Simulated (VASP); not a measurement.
# TaAl3 (I4/mmm) in VASP: notebook

TaAl3 is run at these levels: r2SCAN; tasks: single point.

Program: VASP 6.6.1. These are calculated values, not measurements. Logs are shortened: lines on timing, memory, paths and dates and some standing lists are left out, and cuts for length are marked.

## (1) The cell of the first run

The structure is tetragonal, space group I4/mmm (No. 139). Conventional cell: a = 4.009 Å, b = 4.009 Å, c = 8.346 Å, α = 90.00°, β = 90.00°, γ = 90.00°. Ta (site symmetry 4/mmm) has 12 Al at 2.83 to 2.89 Å within 3.7 Å. Al (site symmetry 4/mmm) has 4 Ta at 2.83 Å and 8 Al at 2.89 Å within 3.7 Å. Within 3.7 Å of Al (site symmetry -4m2) lie 8 Al at 2.83 to 2.89 Å and 4 Ta at 2.89 Å.

## (2) Single point, r2SCAN (biaxial strain in the a-b plane: +4.5 %, then relaxed in part)

Input file POSCAR:

```
TaAl3
1.0
    4.0086596084      0.0000000000      0.0000000000
    0.0000000000      4.0086596084      0.0000000000
    0.0000000000      0.0000000000      8.3461356468
Ta Al
2 6
Direct
    0.5000000000      0.5000000000      0.0000000000
    0.0000000000      0.0000000000      0.5000000000
    0.0000000000      0.0000000000      0.0000000000
    0.0000000000      0.5000000000      0.2500000000
    0.5000000000      0.0000000000      0.2500000000
    0.5000000000      0.5000000000      0.5000000000
    0.5000000000      0.0000000000      0.7500000000
    0.0000000000      0.5000000000      0.7500000000
```

Input file INCAR.step1:

```
SYSTEM = TaAl3
ALGO = Normal
EDIFF = 1E-4
ENCUT = 520
GGA = PE
ISMEAR = 0
LASPH = .TRUE.
LCHARG = .FALSE.
LREAL = .FALSE.
LWAVE = .TRUE.
NBANDS = 30
NELM = 100
PREC = Accurate
SIGMA = 0.1
```

Input file INCAR.step2:

```
SYSTEM = TaAl3
ALGO = Normal
EDIFF = 1E-6
ENCUT = 520
ISIF = 2
ISMEAR = 0
ISTART = 1
LASPH = .TRUE.
LCHARG = .FALSE.
LMIXTAU = .TRUE.
LREAL = .FALSE.
LWAVE = .FALSE.
METAGGA = R2SCAN
NBANDS = 30
NELM = 100
PREC = Accurate
SIGMA = 0.1
```

Input file KPOINTS:

```
k-points
0
G
  10 10 4
  0 0 0
```

Potentials or basis: VASP PAW PBE potentials, release 64 (Ta_pv, Al).

Command:

```bash
> cat potpaw_PBE.64/Ta_pv/POTCAR potpaw_PBE.64/Al/POTCAR > POTCAR
> cp INCAR.step1 INCAR
> mpirun -np 1 vasp_std > vasp.out
> cp INCAR.step2 INCAR
> mpirun -np 1 vasp_std > vasp.out
```

OUTCAR:

```text
SYSTEM = TaAl3
   EDIFF = 1E-6
   ENCUT = 520
   ISIF = 2
   ISMEAR = 0
   ISTART = 1
   LASPH = .TRUE.
   LREAL = .FALSE.
   METAGGA = R2SCAN
   NELM = 100
   PREC = Accurate

 ion  position               nearest neighbor table
   1  0.500  0.500  0.000-   3 2.83   3 2.83   3 2.83   3 2.83   8 2.89   4 2.89   5 2.89   7 2.89
                             5 2.89   4 2.89   8 2.89   7 2.89
   2  0.000  0.000  0.500-   6 2.83   6 2.83   6 2.83   6 2.83   8 2.89   4 2.89   5 2.89   8 2.89
                             5 2.89   4 2.89   7 2.89   7 2.89
   3  0.000  0.000  0.000-   1 2.83   1 2.83   1 2.83   1 2.83   8 2.89   4 2.89   4 2.89   8 2.89
                             5 2.89   5 2.89   7 2.89   7 2.89
   4  0.000  0.500  0.250-   5 2.83   5 2.83   5 2.83   5 2.83   6 2.89   2 2.89   3 2.89   2 2.89
                             1 2.89   3 2.89   6 2.89   1 2.89
   5  0.500  0.000  0.250-   4 2.83   4 2.83   4 2.83   4 2.83   6 2.89   1 2.89   2 2.89   6 2.89
                             2 2.89   3 2.89   3 2.89   1 2.89
   6  0.500  0.500  0.500-   2 2.83   2 2.83   2 2.83   2 2.83   8 2.89   4 2.89   5 2.89   7 2.89
                             5 2.89   4 2.89   8 2.89   7 2.89
   7  0.500  0.000  0.750-   8 2.83   8 2.83   8 2.83   8 2.83   1 2.89   1 2.89   6 2.89   2 2.89
                             2 2.89   3 2.89   3 2.89   6 2.89
   8  0.000  0.500  0.750-   7 2.83   7 2.83   7 2.83   7 2.83   1 2.89   2 2.89   3 2.89   2 2.89
                             1 2.89   6 2.89   3 2.89   6 2.89

  LATTYP: Found a simple tetragonal cell.
 ALAT       =     4.0086596084
 C/A-ratio  =     2.0820265281

  Lattice vectors:

 A1 = (   4.0086596084,   0.0000000000,   0.0000000000)
 A2 = (   0.0000000000,   4.0086596084,   0.0000000000)
 A3 = (   0.0000000000,   0.0000000000,   8.3461356468)

Analysis of symmetry for initial positions (statically):
=====================================================================
 Subroutine PRICEL returns following result:

  LATTYP: Found a body centered tetragonal cell.
 ALAT       =     4.0086596084
 C/A-ratio  =     2.0820265281

  Lattice vectors:

 A1 = (   2.0043298042,  -2.0043298042,  -4.1730678234)
 A2 = (  -2.0043298042,   2.0043298042,  -4.1730678234)
 A3 = (   2.0043298042,   2.0043298042,   4.1730678234)

   2 primitive cells build up your supercell.

 Routine SETGRP: Setting up the symmetry group for a
 simple tetragonal supercell.

 Subroutine GETGRP returns: Found 16 space group operations
 (whereof 16 operations were pure point group operations)
 out of a pool of 16 trial point group operations.

The static configuration has the point symmetry D_4h.

Analysis of symmetry for dynamics (positions and initial velocities):
=====================================================================
 Subroutine PRICEL returns following result:

  LATTYP: Found a body centered tetragonal cell.
 ALAT       =     4.0086596084
 C/A-ratio  =     2.0820265281

  Lattice vectors:

 A1 = (   2.0043298042,  -2.0043298042,  -4.1730678234)
 A2 = (  -2.0043298042,   2.0043298042,  -4.1730678234)
 A3 = (   2.0043298042,   2.0043298042,   4.1730678234)

   2 primitive cells build up your supercell.

 Routine SETGRP: Setting up the symmetry group for a
 simple tetragonal supercell.

 Subroutine GETGRP returns: Found 16 space group operations
 (whereof 16 operations were pure point group operations)
 out of a pool of 16 trial point group operations.

The dynamic configuration has the point symmetry D_4h.

 Subroutine INISYM returns: Found 16 space group operations
 (whereof 16 operations are pure point group operations),
 and found     2 'primitive' translations

----------------------------------------------------------------------------------------

                                     Primitive cell

  volume of cell :      67.0585

  direct lattice vectors                    reciprocal lattice vectors
     2.004329804 -2.004329804 -4.173067823     0.249459944  0.000000000 -0.119815929
    -2.004329804  2.004329804 -4.173067823     0.000000000  0.249459944 -0.119815929
     2.004329804  2.004329804  4.173067823     0.249459944  0.249459944  0.000000000

  length of vectors
     5.044717136  5.044717136  5.044717136     0.276741974  0.276741974  0.352789636

  position of ions in fractional coordinates (direct lattice)
     0.500000000  0.500000000  0.000000000
     0.000000000  0.000000000  0.000000000
     0.750000000  0.250000000  0.500000000
     0.250000000  0.750000000  0.500000000

  ion indices of the primitive-cell ions
   primitive index   ion index
                 1           1
                 2           6
                 3           4
                 4           5

----------------------------------------------------------------------------------------

 KPOINTS: k-points

Automatic generation of k-mesh.
 Grid dimensions read from file:
 generate k-points for:   10   10    4

 Generating k-lattice:

  Cartesian coordinates                     Fractional coordinates (reciprocal lattice)
     0.024945994  0.000000000  0.000000000     0.100000000  0.000000000  0.000000000
     0.000000000  0.024945994  0.000000000     0.000000000  0.100000000  0.000000000
     0.000000000  0.000000000  0.029953982     0.000000000  0.000000000  0.250000000

  Length of vectors
     0.024945994  0.024945994  0.029953982

  Shift w.r.t. Gamma in fractional coordinates (k-lattice)
     0.000000000  0.000000000  0.000000000

 Subroutine IBZKPT returns following result:
 ===========================================

 Found     63 irreducible k-points:

 Following reciprocal coordinates:
            Coordinates               Weight
  0.000000  0.000000  0.000000      1.000000
  0.100000  0.000000  0.000000      4.000000
  0.200000  0.000000  0.000000      4.000000
  0.300000  0.000000  0.000000      4.000000
  0.400000  0.000000  0.000000      4.000000
  0.500000  0.000000  0.000000      2.000000
[... 16 lines left out ...]
  0.100000  0.000000  0.250000      8.000000
  0.200000  0.000000  0.250000      8.000000
 [... further k-points ...]
   k-points           NKPTS =     63   k-points in BZ     NKDIM =     63   number of bands    NBANDS=     30
   number of dos      NEDOS =    301   number of ions     NIONS =      8
   total plane-waves  NPLWV =  57600
   dimension x,y,z NGX =    30 NGY =   30 NGZ =   64
   dimension x,y,z NGXF=    60 NGYF=   60 NGZF=  128
   ions per type =               2   6
   NGX,Y,Z   is equivalent  to a cutoff of  12.44, 12.44, 12.75 a.u.
   NGXF,Y,Z  is equivalent  to a cutoff of  24.88, 24.88, 25.50 a.u.
 SYSTEM =  TaAl3
   PREC   = accura    normal or accurate (medium, high low for compatibility)
   ISTART =      1    job   : 0-new  1-cont  2-samecut
   ICHARG =      0    charge: 1-file 2-atom 10-const
   ISPIN  =      1    spin polarized calculation?
   LNONCOLLINEAR =      F non collinear calculations
   LSORBIT =      F    spin-orbit coupling
   LASPH  =      T    aspherical Exc in radial PAW
   ENCUT  =  520.0 eV  38.22 Ry    6.18 a.u.   7.45  7.45 15.52*2*pi/ulx,y,z
   NELM   =    100;   NELMIN=  2; NELMDL=  0     # of ELM steps
   EDIFF  = 0.1E-05   stopping-criterion for ELM
   LREAL  =      F    real-space projection
   EDIFFG = 0.1E-04   stopping-criterion for IOM
   NSW    =      0    number of steps for IOM
   IBRION =     -1    ionic relax: 0-MD 1-quasi-New 2-CG
   NFREE  =      0    steps in history (QN), initial steepest desc. (CG)
   ISIF   =      2    stress and relaxation
   ISYM   =      2    0-nonsym 1-usesym 2-fastsym
   POTIM  = 0.5000    time-step for ionic-motion
   TEBEG  =    0.0;   TEEND  =   0.0 temperature during run
   PSTRESS=    0.0 pullay stress
   NELECT =      40.0000    total number of electrons
   NUPDOWN=      -1.0000    fix difference up-down
   EMIN   =  10.00;   EMAX   =-10.00  energy-range for DOS
   EFERMI =   0.00;   METHOD = LEGACY
   ISMEAR =     0;   SIGMA  =   0.10  broadening in eV -4-tet -1-fermi 0-gaus
   EFERMI_NEDOS =   21; number of points for ismear=-14 and -15
   IALGO  =     38    algorithm
   IMIX   =      4    mixing-type and parameters
     AMIX     =   0.40;   BMIX     =  1.00
     AMIX_MAG =   1.60;   BMIX_MAG =  1.00
  volume/ion in A,a.u.               =      16.76       113.13
  Fermi-wavevector in a.u.,A,eV,Ry     =   1.093789  2.066962 16.277662  1.196374
  Thomas-Fermi vector in A             =   2.230081
   LORBIT       =      0    0 simple, 1 ext, 2 COOP (PROOUT), +10 PAW based schemes
   METAGGA = R2SCAN    functional components
   LHFCALC =     F    Hartree Fock is set to
   AEXX    =    0.0000 exact exchange contribution
   IVDW    =     0    specifies the selected vdW correction
   LEPSILON=     F    determine dielectric tensor
   LRPA    =     F    only Hartree local field effects (RPA)
 non-spin polarized calculation
 Gauss-broadening in eV      SIGMA  =   0.10
  energy-cutoff  :      520.00
  volume of cell :      134.12
 maximum number of plane-waves:      3648
 NGX is ok and might be reduce to    30
   NGX = 15   NGY = 15   NGZ = 31

 number of electron      39.9999998 magnetization

 Free energy of the ion-electron system (eV)
  ---------------------------------------------------
  ext. energy  EPLUGINS =         0.00000000
  ---------------------------------------------------
  free energy    TOTEN  =      -140.07222652 eV

  energy without entropy =     -140.06528188  energy(sigma->0) =     -140.06875420

 E-fermi :   7.3811     XC(G=0): -11.6796

 val. band max:        7.3804613907   @ k =   0.1000   0.0000   0.0000
 cond. band min:       7.3899308501   @ k =   0.1000   0.1000   0.0000
 fundamental gap:      0.0094694594
 Fermi energy:         7.3811238898

 k-point     1 :       0.0000    0.0000    0.0000
  band No.  band energies     occupation
      1     -28.2442      2.00000
      2     -28.2442      2.00000
      3     -28.2436      2.00000
      4     -28.2436      2.00000
      5     -28.0233      2.00000
      6     -28.0178      2.00000
[... 22 lines left out ...]
     29      12.5058      0.00000
     30      12.5058      0.00000

 k-point     2 :       0.1000    0.0000    0.0000
  band No.  band energies     occupation
      1     -28.2471      2.00000
      2     -28.2465      2.00000
      3     -28.2440      2.00000
      4     -28.2434      2.00000
      5     -28.0228      2.00000
      6     -28.0176      2.00000
[... 22 lines left out ...]
     29      12.4284      0.00000
     30      12.6885      0.00000

 k-point     3 :       0.2000    0.0000    0.0000
  band No.  band energies     occupation
      1     -28.2548      2.00000
      2     -28.2543      2.00000
      3     -28.2433      2.00000
      4     -28.2428      2.00000
      5     -28.0217      2.00000
      6     -28.0172      2.00000
[... 22 lines left out ...]
     29      12.2145      0.00000
     30      12.3220      0.00000

 k-point     4 :       0.3000    0.0000    0.0000
  band No.  band energies     occupation
      1     -28.2643      2.00000
      2     -28.2639      2.00000
      3     -28.2426      2.00000
      4     -28.2422      2.00000
      5     -28.0201      2.00000
      6     -28.0168      2.00000
[... 616 lines left out ...]
     29      12.3751      0.00000
     30      12.3751      0.00000

 k-point    23 :       0.1000    0.0000    0.2500
  band No.  band energies     occupation
      1     -28.2471      2.00000
      2     -28.2466      2.00000
      3     -28.2439      2.00000
      4     -28.2435      2.00000
      5     -28.0220      2.00000
      6     -28.0184      2.00000
[... 22 lines left out ...]
     29      12.1409      0.00000
     30      12.2976      0.00000

 k-point    24 :       0.2000    0.0000    0.2500
  band No.  band energies     occupation
      1     -28.2548      2.00000
      2     -28.2544      2.00000
      3     -28.2433      2.00000
      4     -28.2429      2.00000
      5     -28.0210      2.00000
      6     -28.0178      2.00000
[... 22 lines left out ...]
     29      12.1454      0.00000
     30      12.3827      0.00000

 [... further k-points ...]

------------------------ aborting loop because EDIFF is reached ----------------------------------------

  FORCE on cell =-STRESS in cart. coord.  units (eV):
  Direction    XX          YY          ZZ          XY          YZ          ZX
  --------------------------------------------------------------------------------------
  -------------------------------------------------------------------------------------
  Total      -10.6022043    -10.6022043     -0.1681140      0.0000000      0.0000000      0.0000000
  in kB     -126.6551791   -126.6551791     -2.0083092      0.0000000      0.0000000      0.0000000
  external PRESSURE =     -85.1062225 kB  Pullay stress =       0.0000000 kB

 VOLUME and BASIS-vectors are now :
 -----------------------------------------------------------------------------
  energy-cutoff  :      520.00
  volume of cell :      134.12
      direct lattice vectors                 reciprocal lattice vectors
     4.008659608  0.000000000  0.000000000     0.249459944  0.000000000  0.000000000
     0.000000000  4.008659608  0.000000000     0.000000000  0.249459944  0.000000000
     0.000000000  0.000000000  8.346135647     0.000000000  0.000000000  0.119815929

 POSITION                                       TOTAL-FORCE (eV/Angst)
 -----------------------------------------------------------------------------------
      2.00433      2.00433      0.00000        -0.000000     -0.000000     -0.000000
      0.00000      0.00000      4.17307         0.000000     -0.000000     -0.000000
      0.00000      0.00000      0.00000         0.000000     -0.000000      0.000000
      0.00000      2.00433      2.08653        -0.000000      0.000000      0.000000
      2.00433      0.00000      2.08653         0.000000      0.000000     -0.000000
      2.00433      2.00433      4.17307        -0.000000     -0.000000      0.000000
      2.00433      0.00000      6.25960         0.000000     -0.000000      0.000000
      0.00000      2.00433      6.25960         0.000000      0.000000      0.000000
 -----------------------------------------------------------------------------------
    total drift:                                0.000000      0.000000      0.000000

  FREE ENERGIE OF THE ION-ELECTRON SYSTEM (eV)
  ---------------------------------------------------
  free  energy   TOTEN  =      -140.0722265239 eV

  energy  without entropy=     -140.0652818809  energy(sigma->0) =     -140.06875420
```

Wall time 5.5 min (1 thread of Intel Xeon 6975P-C (Granite Rapids), shared host); peak memory 0.38 GiB.

Results:

```yaml
Free_energy: -140.0722 eV
Pressure: -8.5 GPa
Band_gap_on_the_k_mesh: zero (bands 20 and 21 overlap by 0.27 eV)
```

Levels at points of the mesh, in eV from the Fermi level:
```
           k point  band 17  band 18  band 19  band 20  band 21  band 22  band 23  band 24
(0.00, 0.00, 0.00)    -1.79    -1.22    -0.01    -0.01     0.06     0.34     0.94     0.94
(0.50, 0.00, 0.00)    -1.29    -1.29    -0.84    -0.84     1.52     1.52     2.07     2.07
(0.50, 0.50, 0.00)    -3.30    -3.30    -1.89    -1.89     1.10     1.10     2.03     2.03
(0.00, 0.00, 0.50)    -0.59    -0.59     0.19     0.19     0.57     0.57     0.57     0.57
(0.50, 0.00, 0.50)    -1.01    -1.01    -0.40    -0.40     1.36     1.36     1.55     1.55
(0.50, 0.50, 0.50)    -2.66    -2.66    -1.35    -1.35    -0.08    -0.08     1.68     1.68
```

Caveat: the cell differs from its parent crystal (biaxial strain in the a-b plane: +4.5 %, then relaxed in part); the stress differs along the axes, from -13 to -0 GPa; the PAW data sets were made with another functional, which shifts forces and pressure a little; spin-orbit coupling is left out, which moves the levels of the heavy elements.

## (3) Single point, r2SCAN

Input file POSCAR:

```
TaAl3
1.0
   -1.9180189514      1.9180189514      4.2520887840
    1.9180189514     -1.9180189514      4.2520887840
    1.9180189514      1.9180189514     -4.2520887840
Ta Al
1 3
Direct
    0.5000000000      0.5000000000      0.0000000000
    0.0000000000      0.0000000000      0.0000000000
    0.7500000000      0.2500000000      0.5000000000
    0.2500000000      0.7500000000      0.5000000000
```

Input file INCAR.step1:

```
SYSTEM = TaAl3
PREC     = Accurate       ! precision mode
ENCUT    = 520            ! plane-wave cutoff, eV
ISMEAR   = 0              ! smearing method
SIGMA    = 0.1            ! smearing width, eV
LREAL    = .FALSE.        ! projectors in reciprocal space
LASPH    = .TRUE.         ! aspherical terms in the spheres
NELM     = 100            ! most SCF steps
NBANDS   = 18             ! bands
GGA      = PE             ! functional
ALGO     = Normal         ! electronic algorithm
EDIFF    = 1E-4           ! SCF threshold, eV
LWAVE    = .TRUE.         ! write WAVECAR
LCHARG   = .FALSE.        ! write CHGCAR
```

Input file INCAR.step2:

```
SYSTEM = TaAl3
PREC     = Accurate       ! precision mode
ENCUT    = 520            ! plane-wave cutoff, eV
EDIFF    = 1E-6           ! SCF threshold, eV
ISMEAR   = 0              ! smearing method
SIGMA    = 0.1            ! smearing width, eV
LREAL    = .FALSE.        ! projectors in reciprocal space
LASPH    = .TRUE.         ! aspherical terms in the spheres
NELM     = 100            ! most SCF steps
ALGO     = Normal         ! electronic algorithm
ISIF     = 2              ! what is computed and relaxed
LWAVE    = .FALSE.        ! write WAVECAR
LCHARG   = .TRUE.         ! write CHGCAR
METAGGA  = R2SCAN         ! meta-GGA
LMIXTAU  = .TRUE.       
LELF     = .TRUE.         ! ELF
LVHAR    = .TRUE.       
NBANDS   = 18             ! bands
ISTART   = 1
```

Input file KPOINTS:

```
regular mesh
0
G
  16 16 16
  0 0 0
```

Potentials or basis: VASP PAW PBE potentials, release 64 (Ta_pv, Al).

Command:

```bash
> cat potpaw_PBE.64/Ta_pv/POTCAR potpaw_PBE.64/Al/POTCAR > POTCAR
> cp INCAR.step1 INCAR
> mpirun -np 1 vasp_std > vasp.out
> cp INCAR.step2 INCAR
> mpirun -np 1 vasp_std > vasp.out
```

Wall time 12 min (1 thread of Intel Xeon 6975P-C (Granite Rapids), shared host); peak memory 0.53 GiB.

Results (log left out):

```yaml
Free_energy: -70.2820 eV
Pressure: -0.2 GPa
Band_gap_on_the_k_mesh: zero (bands 10 and 11 overlap by 0.44 eV)
```

Levels at points of the mesh, in eV from the Fermi level:
```
           k point  band 6  band 7  band 8  band 9  band 10  band 11  band 12  band 13  band 14  band 15
(0.00, 0.00, 0.00)   -3.24   -2.94   -2.40   -2.40     0.13     1.31     1.31     1.95     2.16     4.79
(0.50, 0.00, 0.00)   -5.12   -3.45   -2.43   -1.36    -0.34     1.67     1.95     2.71     3.33     4.33
(0.50, 0.50, 0.00)   -5.60   -4.53   -3.59   -3.37    -2.29     1.36     2.48     2.56     3.02     3.42
(0.50, 0.50, 0.50)   -3.51   -1.52   -1.52   -1.34    -0.04    -0.04     0.35     3.15     5.65     6.08
```

Caveat: the PAW data sets were made with another functional, which shifts forces and pressure a little; spin-orbit coupling is left out, which moves the levels of the heavy elements.
